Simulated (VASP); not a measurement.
# CdAu (Pm-3m) in VASP: further runs

CdAu is run at these levels: r2SCAN; tasks: single point, relaxation of cell and atoms.

Everything below comes from runs of VASP 6.6.1. Logs are shortened: lines on timing, memory, paths and dates and some standing lists are left out, and cuts for length are marked.

### 1 The cell of the first run

The structure is cubic, space group Pm-3m (No. 221). The conventional cell has a = 3.352 Å, b = 3.352 Å, c = 3.352 Å, α = 90.00°, β = 90.00°, γ = 90.00°. Within 3.8 Å of Cd (site symmetry m-3m) lie 8 Au at 2.90 Å and 6 Cd at 3.35 Å. Within 3.8 Å of Au (site symmetry m-3m) lie 8 Cd at 2.90 Å and 6 Au at 3.35 Å.

### 2 Single point, r2SCAN

POSCAR

```
CdAu
1.0
    3.3524985040      0.0000000000      0.0000000000
    0.0000000000      3.3524985040      0.0000000000
    0.0000000000      0.0000000000      3.3524985040
Cd Au
1 1
Direct
    0.5000000000      0.5000000000      0.5000000000
    0.0000000000      0.0000000000      0.0000000000
```

INCAR.step1

```
SYSTEM = CdAu
PREC     = Accurate       ! precision mode
ENCUT    = 520            ! plane-wave cutoff, eV
ISMEAR   = -1             ! smearing method
SIGMA    = 0.1            ! smearing width, eV
LREAL    = .FALSE.        ! projectors in reciprocal space
LASPH    = .TRUE.         ! aspherical terms in the spheres
NELM     = 100            ! most SCF steps
NBANDS   = 18             ! bands
GGA      = PE             ! functional
ALGO     = Normal         ! electronic algorithm
EDIFF    = 1E-4           ! SCF threshold, eV
LWAVE    = .TRUE.         ! write WAVECAR
LCHARG   = .FALSE.        ! write CHGCAR
```

INCAR.step2

```
SYSTEM = CdAu
PREC     = Accurate       ! precision mode
ENCUT    = 520            ! plane-wave cutoff, eV
EDIFF    = 1E-6           ! SCF threshold, eV
ISMEAR   = -1             ! smearing method
SIGMA    = 0.1            ! smearing width, eV
LREAL    = .FALSE.        ! projectors in reciprocal space
LASPH    = .TRUE.         ! aspherical terms in the spheres
NELM     = 100            ! most SCF steps
ALGO     = Normal         ! electronic algorithm
ISIF     = 2              ! what is computed and relaxed
LWAVE    = .FALSE.        ! write WAVECAR
LCHARG   = .FALSE.        ! write CHGCAR
METAGGA  = R2SCAN         ! meta-GGA
LMIXTAU  = .TRUE.       
NBANDS   = 18             ! bands
ISTART   = 1
```

KPOINTS

```
Automatic mesh
0
G
  12 12 12
  0 0 0
```

Potentials or basis: VASP PAW PBE potentials, release 64 (Cd, Au).

Started as:

```console
$ cat potpaw_PBE.64/Cd/POTCAR potpaw_PBE.64/Au/POTCAR > POTCAR
$ cp INCAR.step1 INCAR
$ mpirun -np 1 vasp_std > vasp.out
$ cp INCAR.step2 INCAR
$ mpirun -np 1 vasp_std > vasp.out
```

OUTCAR:

```text
SYSTEM = CdAu
   PREC = Accurate
   ENCUT = 520
   EDIFF = 1E-6
   ISMEAR = -1
   LREAL = .FALSE.
   LASPH = .TRUE.
   NELM = 100
   ISIF = 2
   METAGGA = R2SCAN
   ISTART = 1

 ion  position               nearest neighbor table
   1  0.500  0.500  0.500-   2 2.90   2 2.90   2 2.90   2 2.90   2 2.90   2 2.90   2 2.90   2 2.90

   2  0.000  0.000  0.000-   1 2.90   1 2.90   1 2.90   1 2.90   1 2.90   1 2.90   1 2.90   1 2.90

  LATTYP: Found a simple cubic cell.
 ALAT       =     3.3524985040

  Lattice vectors:

 A1 = (   3.3524985040,   0.0000000000,   0.0000000000)
 A2 = (   0.0000000000,   3.3524985040,   0.0000000000)
 A3 = (   0.0000000000,   0.0000000000,   3.3524985040)

Analysis of symmetry for initial positions (statically):
=====================================================================
 Subroutine PRICEL returns:
 Original cell was already a primitive cell.

 Routine SETGRP: Setting up the symmetry group for a
 simple cubic supercell.

 Subroutine GETGRP returns: Found 48 space group operations
 (whereof 48 operations were pure point group operations)
 out of a pool of 48 trial point group operations.

The static configuration has the point symmetry O_h .

Analysis of symmetry for dynamics (positions and initial velocities):
=====================================================================
 Subroutine PRICEL returns:
 Original cell was already a primitive cell.

 Routine SETGRP: Setting up the symmetry group for a
 simple cubic supercell.

 Subroutine GETGRP returns: Found 48 space group operations
 (whereof 48 operations were pure point group operations)
 out of a pool of 48 trial point group operations.

The dynamic configuration has the point symmetry O_h .

 Subroutine INISYM returns: Found 48 space group operations
 (whereof 48 operations are pure point group operations),
 and found     1 'primitive' translations

----------------------------------------------------------------------------------------

                                     Primitive cell

  volume of cell :      37.6796

  direct lattice vectors                    reciprocal lattice vectors
     3.352498504  0.000000000  0.000000000     0.298284995  0.000000000  0.000000000
     0.000000000  3.352498504  0.000000000     0.000000000  0.298284995  0.000000000
     0.000000000  0.000000000  3.352498504     0.000000000  0.000000000  0.298284995

  length of vectors
     3.352498504  3.352498504  3.352498504     0.298284995  0.298284995  0.298284995

  position of ions in fractional coordinates (direct lattice)
     0.500000000  0.500000000  0.500000000
     0.000000000  0.000000000  0.000000000

  ion indices of the primitive-cell ions
   primitive index   ion index
                 1           1
                 2           2

----------------------------------------------------------------------------------------

 KPOINTS: Automatic mesh

Automatic generation of k-mesh.
 Grid dimensions read from file:
 generate k-points for:   12   12   12

 Generating k-lattice:

  Cartesian coordinates                     Fractional coordinates (reciprocal lattice)
     0.024857083  0.000000000  0.000000000     0.083333333  0.000000000  0.000000000
     0.000000000  0.024857083  0.000000000     0.000000000  0.083333333  0.000000000
     0.000000000  0.000000000  0.024857083     0.000000000  0.000000000  0.083333333

  Length of vectors
     0.024857083  0.024857083  0.024857083

  Shift w.r.t. Gamma in fractional coordinates (k-lattice)
     0.000000000  0.000000000  0.000000000

 Subroutine IBZKPT returns following result:
 ===========================================

 Found     84 irreducible k-points:

 Following reciprocal coordinates:
            Coordinates               Weight
  0.000000  0.000000  0.000000      1.000000
  0.083333  0.000000  0.000000      6.000000
  0.166667  0.000000  0.000000      6.000000
  0.250000  0.000000  0.000000      6.000000
  0.333333  0.000000  0.000000      6.000000
  0.416667  0.000000  0.000000      6.000000
[... 16 lines left out ...]
  0.333333  0.333333  0.000000     12.000000
  0.416667  0.333333  0.000000     24.000000
 [... further k-points ...]
   k-points           NKPTS =     84   k-points in BZ     NKDIM =     84   number of bands    NBANDS=     18
   number of dos      NEDOS =    301   number of ions     NIONS =      2
   total plane-waves  NPLWV =  21952
   dimension x,y,z NGX =    28 NGY =   28 NGZ =   28
   dimension x,y,z NGXF=    56 NGYF=   56 NGZF=   56
   ions per type =               1   1
   NGX,Y,Z   is equivalent  to a cutoff of  13.88, 13.88, 13.88 a.u.
   NGXF,Y,Z  is equivalent  to a cutoff of  27.77, 27.77, 27.77 a.u.
 SYSTEM =  CdAu
   PREC   = accura    normal or accurate (medium, high low for compatibility)
   ISTART =      1    job   : 0-new  1-cont  2-samecut
   ICHARG =      0    charge: 1-file 2-atom 10-const
   ISPIN  =      1    spin polarized calculation?
   LNONCOLLINEAR =      F non collinear calculations
   LSORBIT =      F    spin-orbit coupling
   LASPH  =      T    aspherical Exc in radial PAW
   ENCUT  =  520.0 eV  38.22 Ry    6.18 a.u.   6.23  6.23  6.23*2*pi/ulx,y,z
   NELM   =    100;   NELMIN=  2; NELMDL=  0     # of ELM steps
   EDIFF  = 0.1E-05   stopping-criterion for ELM
   LREAL  =      F    real-space projection
   EDIFFG = 0.1E-04   stopping-criterion for IOM
   NSW    =      0    number of steps for IOM
   IBRION =     -1    ionic relax: 0-MD 1-quasi-New 2-CG
   NFREE  =      0    steps in history (QN), initial steepest desc. (CG)
   ISIF   =      2    stress and relaxation
   ISYM   =      2    0-nonsym 1-usesym 2-fastsym
   POTIM  = 0.5000    time-step for ionic-motion
   TEBEG  =    0.0;   TEEND  =   0.0 temperature during run
   PSTRESS=    0.0 pullay stress
   NELECT =      23.0000    total number of electrons
   NUPDOWN=      -1.0000    fix difference up-down
   EMIN   =  10.00;   EMAX   =-10.00  energy-range for DOS
   EFERMI =   0.00;   METHOD = LEGACY
   ISMEAR =    -1;   SIGMA  =   0.10  broadening in eV -4-tet -1-fermi 0-gaus
   EFERMI_NEDOS =   21; number of points for ismear=-14 and -15
   IALGO  =     38    algorithm
   IMIX   =      4    mixing-type and parameters
     AMIX     =   0.40;   BMIX     =  1.00
     AMIX_MAG =   1.60;   BMIX_MAG =  1.00
  volume/ion in A,a.u.               =      18.84       127.14
  Fermi-wavevector in a.u.,A,eV,Ry     =   1.388723  2.624305 26.239524  1.928551
  Thomas-Fermi vector in A             =   2.512822
   LORBIT       =      0    0 simple, 1 ext, 2 COOP (PROOUT), +10 PAW based schemes
   METAGGA = R2SCAN    functional components
   LHFCALC =     F    Hartree Fock is set to
   AEXX    =    0.0000 exact exchange contribution
   IVDW    =     0    specifies the selected vdW correction
   LEPSILON=     F    determine dielectric tensor
   LRPA    =     F    only Hartree local field effects (RPA)
 non-spin polarized calculation
  energy-cutoff  :      520.00
  volume of cell :       37.68
 maximum number of plane-waves:      1064
 NGX is ok and might be reduce to    28
   NGX = 13   NGY = 13   NGZ = 13

 number of electron      22.9999999 magnetization

 Free energy of the ion-electron system (eV)
  ---------------------------------------------------
  ext. energy  EPLUGINS =         0.00000000
  ---------------------------------------------------
  free energy    TOTEN  =       -71.10257867 eV

  energy without entropy =      -71.08732312  energy(sigma->0) =      -71.09495090

 E-fermi :   6.0452     XC(G=0): -12.7859

 val. band max:        5.7746288938   @ k =   0.4167   0.3333   0.1667
 cond. band min:       6.0714412872   @ k =   0.3333   0.2500   0.0000
 fundamental gap:      0.2968123935
 Fermi energy:         6.0452013586

 k-point     1 :       0.0000    0.0000    0.0000
  band No.  band energies     occupation
      1      -3.8759      2.00000
      2      -3.8759      2.00000
      3      -3.8153      2.00000
      4      -3.1724      2.00000
      5      -3.1724      2.00000
      6      -3.1724      2.00000
[... 10 lines left out ...]
     17      18.1179      0.00000
     18      22.9983      0.00000

 k-point     2 :       0.0833    0.0000    0.0000
  band No.  band energies     occupation
      1      -3.8596      2.00000
      2      -3.8398      2.00000
      3      -3.6979      2.00000
      4      -3.1799      2.00000
      5      -3.1799      2.00000
      6      -3.1633      2.00000
[... 10 lines left out ...]
     17      18.6201      0.00000
     18      22.7571      0.00000

 k-point     3 :       0.1667    0.0000    0.0000
  band No.  band energies     occupation
      1      -3.8144      2.00000
      2      -3.7436      2.00000
      3      -3.3480      2.00000
      4      -3.2003      2.00000
      5      -3.2003      2.00000
      6      -3.1385      2.00000
[... 10 lines left out ...]
     17      20.1943      0.00000
     18      22.2406      0.00000

 k-point     4 :       0.2500    0.0000    0.0000
  band No.  band energies     occupation
      1      -3.7508      2.00000
      2      -3.6118      2.00000
      3      -3.2278      2.00000
      4      -3.2278      2.00000
      5      -3.1039      2.00000
      6      -2.7866      2.00000
[... 375 lines left out ...]
      4      -3.2826      2.00000
      5      -3.0931      2.00000
      6       0.0564      2.00000
[... 10 lines left out ...]
     17      17.7694      0.00000
     18      18.8218      0.00000

 k-point    23 :       0.3333    0.3333    0.0000
  band No.  band energies     occupation
      1      -3.7902      2.00000
      2      -3.6056      2.00000
      3      -3.4162      2.00000
      4      -3.3001      2.00000
      5      -3.0802      2.00000
      6      -0.4377      2.00000
[... 10 lines left out ...]
     17      19.1374      0.00000
     18      19.9513      0.00000

 k-point    24 :       0.4167    0.3333    0.0000
  band No.  band energies     occupation
      1      -3.8747      2.00000
      2      -3.6041      2.00000
      3      -3.4421      2.00000
      4      -3.3664      2.00000
      5      -2.9757      2.00000
      6      -0.1704      2.00000
[... 10 lines left out ...]
     17      18.6607      0.00000
     18      19.0880      0.00000

 [... further k-points ...]

------------------------ aborting loop because EDIFF is reached ----------------------------------------

  FORCE on cell =-STRESS in cart. coord.  units (eV):
  Direction    XX          YY          ZZ          XY          YZ          ZX
  --------------------------------------------------------------------------------------
  -------------------------------------------------------------------------------------
  Total        0.1531302      0.1531302      0.1531302      0.0000000      0.0000000     -0.0000000
  in kB        6.5112681      6.5112681      6.5112681      0.0000000      0.0000000     -0.0000000
  external PRESSURE =       6.5112681 kB  Pullay stress =       0.0000000 kB

 VOLUME and BASIS-vectors are now :
 -----------------------------------------------------------------------------
  energy-cutoff  :      520.00
  volume of cell :       37.68
      direct lattice vectors                 reciprocal lattice vectors
     3.352498504  0.000000000  0.000000000     0.298284995  0.000000000  0.000000000
     0.000000000  3.352498504  0.000000000     0.000000000  0.298284995  0.000000000
     0.000000000  0.000000000  3.352498504     0.000000000  0.000000000  0.298284995

 POSITION                                       TOTAL-FORCE (eV/Angst)
 -----------------------------------------------------------------------------------
      1.67625      1.67625      1.67625         0.000000      0.000000      0.000000
      0.00000      0.00000      0.00000         0.000000      0.000000      0.000000
 -----------------------------------------------------------------------------------
    total drift:                                0.000000      0.000000      0.000000

  FREE ENERGIE OF THE ION-ELECTRON SYSTEM (eV)
  ---------------------------------------------------
  free  energy   TOTEN  =       -71.1025786693 eV

  energy  without entropy=      -71.0873231216  energy(sigma->0) =      -71.09495090
```

It took 2 min on 1 thread of Intel Xeon 6975P-C (Granite Rapids), shared host; peak memory 0.21 GiB.

Results:

* Free energy: -71.1026 eV
* Pressure: 0.7 GPa
* Band gap on the k mesh: zero (an odd number of electrons rules out a gap without spin polarisation)

Levels at points of the mesh, in eV from the Fermi level:
```csv
k point,band 9,band 10,band 11,band 12,band 13,band 14
"(0.00, 0.00, 0.00)",-3.95,-3.95,-3.95,5.02,5.02,5.02
"(0.50, 0.00, 0.00)",-4.88,-4.88,-4.15,-2.88,10.70,10.70
"(0.50, 0.50, 0.00)",-4.15,-3.55,-1.60,-1.60,0.23,2.46
"(0.50, 0.50, 0.50)",-3.51,-3.51,1.87,2.45,3.95,3.95
```

Caveat: the PAW data sets were made with another functional, which shifts forces and pressure a little; spin-orbit coupling is left out, which moves the levels of the heavy elements.

### 3 Relaxation of cell and atoms, r2SCAN

This run uses another cell than the first one, of 18.30 Å³/atom.

POSCAR

```
CdAu
1.0
    3.3200000000      0.0000000000      0.0000000000
    0.0000000000      3.3200000000      0.0000000000
    0.0000000000      0.0000000000      3.3200000000
Cd Au
1 1
Direct
    0.5000000000      0.5000000000      0.5000000000
    0.0000000000      0.0000000000      0.0000000000
```

INCAR.step1

```
SYSTEM = CdAu
  PREC = Accurate
  ENCUT = 600
  ISMEAR = -1
  SIGMA = 0.1
  LREAL = .False.
  LASPH = .True.
  NELM = 80
  GGA = PE
  ALGO = Normal
  EDIFF = 1E-4
  LWAVE = .True.
  LCHARG = .False.
```

INCAR.step2

```
SYSTEM = CdAu
  PREC = Accurate
  ENCUT = 600
  EDIFF = 1E-6
  ISMEAR = -1
  SIGMA = 0.1
  LREAL = .False.
  LASPH = .True.
  NELM = 80
  ALGO = Normal
  ISIF = 3
  LWAVE = .False.
  LCHARG = .False.
  METAGGA = R2SCAN
  LMIXTAU = .True.
  IBRION = 2
  NSW = 100
  EDIFFG = -0.002
  ISTART = 1
```

KPOINTS

```
regular mesh
0
Gamma
  12 12 12
  0 0 0
```

Potentials or basis: VASP PAW PBE potentials, release 64 (Cd, Au).

Started as:

```console
$ cat potpaw_PBE.64/Cd/POTCAR potpaw_PBE.64/Au/POTCAR > POTCAR
$ cp INCAR.step1 INCAR
$ mpirun -np 1 vasp_std > vasp.out
$ cp INCAR.step2 INCAR
$ mpirun -np 1 vasp_std > vasp.out
```

Run time: 4.3 min. Hardware: 1 thread of Intel Xeon 6975P-C (Granite Rapids), shared host; peak memory 0.21 GiB.

It converged, with:

| Property | Result |
| --- | --- |
| Free energy | -71.1019 eV |
| Relaxed volume | 18.95 Å³/atom |
| Relaxed cell | a = 3.359 Å, b = 3.359 Å, c = 3.359 Å, α = 90.00°, β = 90.00°, γ = 90.00° |
| Space group after relaxing (to 0.1 Å) | Pm-3m (No. 221) |
| Energy gained by relaxing | 8.0 meV/atom |
| Ionic steps | 3 |
| Pressure after relaxing | 0.0 GPa |
| Band gap on the k mesh | zero (an odd number of electrons rules out a gap without spin polarisation) |

The path:
| step | energy change (eV) | largest force (eV/Å) | pressure (GPa) | volume (Å³) |
| --- | --- | --- | --- | --- |
| 1 | 0.0000 | 0.0000 | 4.08 | 36.59 |
| 2 | -0.0040 | 0.0000 | -3.01 | 39.12 |
| 3 | -0.0159 | 0.0000 | 0.00 | 37.90 |

Final structure:
```cif
data_structure
_symmetry_space_group_name_H-M 'P 1'
_symmetry_Int_Tables_number 1
_cell_length_a 3.3591
_cell_length_b 3.3591
_cell_length_c 3.3591
_cell_angle_alpha 90.000
_cell_angle_beta 90.000
_cell_angle_gamma 90.000
_cell_volume 37.90
loop_
_atom_site_label
_atom_site_type_symbol
_atom_site_fract_x
_atom_site_fract_y
_atom_site_fract_z
_atom_site_occupancy
Cd1 Cd 0.50000 0.50000 0.50000 1
Au1 Au 0.00000 0.00000 0.00000 1
```

Levels at points of the mesh, in eV from the Fermi level:
```tsv
k point	band 9	band 10	band 11	band 12	band 13	band 14
(0.00, 0.00, 0.00)	-3.93	-3.93	-3.93	5.01	5.01	5.01
(0.50, 0.00, 0.00)	-4.85	-4.85	-4.13	-2.87	10.66	10.66
(0.50, 0.50, 0.00)	-4.13	-3.53	-1.57	-1.57	0.21	2.43
(0.50, 0.50, 0.50)	-3.50	-3.50	1.85	2.43	3.94	3.94
```

Caveat: the PAW data sets were made with another functional, which shifts forces and pressure a little; spin-orbit coupling is left out, which moves the levels of the heavy elements. Zero-point motion and thermal expansion aren't in these numbers.

The gap in the log of VASP goes by the Fermi energy; the results here count the filled bands.